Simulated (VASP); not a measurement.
Here is a VASP 6.6.1 calculation.

INCAR

```
SYSTEM = MgRh
  ALGO = Fast
  EDIFF = 1E-8
  ENCUT = 520
  GGA = PE
  ISIF = 2
  ISMEAR = -1
  LASPH = .True.
  LCHARG = .False.
  LEFG = .True.
  LREAL = .False.
  LWAVE = .False.
  NBANDS = 16
  NELM = 100
  PREC = Accurate
  SIGMA = 0.05
```

The input KPOINTS:

```
k-points
0
Gamma
  13 13 13
  0 0 0
```

File POSCAR:

```
MgRh
1.0
    3.1631077546      0.0000000000      0.0000000000
    0.0000000000      3.1631077546      0.0000000000
    0.0000000000      0.0000000000      2.9752320000
Mg Rh
1 1
Direct
    0.0000000000      0.0000000000      0.0000000000
    0.5000000000      0.5000000000      0.5000000000
```

Potentials or basis: VASP PAW PBE potentials, release 64 (Mg, Rh_pv).

Launch:

```console
$ cat potpaw_PBE.64/Mg/POTCAR potpaw_PBE.64/Rh_pv/POTCAR > POTCAR
$ mpirun -np 1 vasp_std > vasp.out
```

(1) What does it give for the band gap on the k mesh?

(2) What does it give for the pressure?

Results:

(1) none (metal or under the smearing width).

(2) 2.9 GPa.

Time and hardware: the VASP run behind this (2 atoms in its input) took 49 s of wall time on one MPI rank of Intel Xeon Platinum 8259CL (Skylake/Cascade Lake). The host was shared with other jobs, which can slow a run.
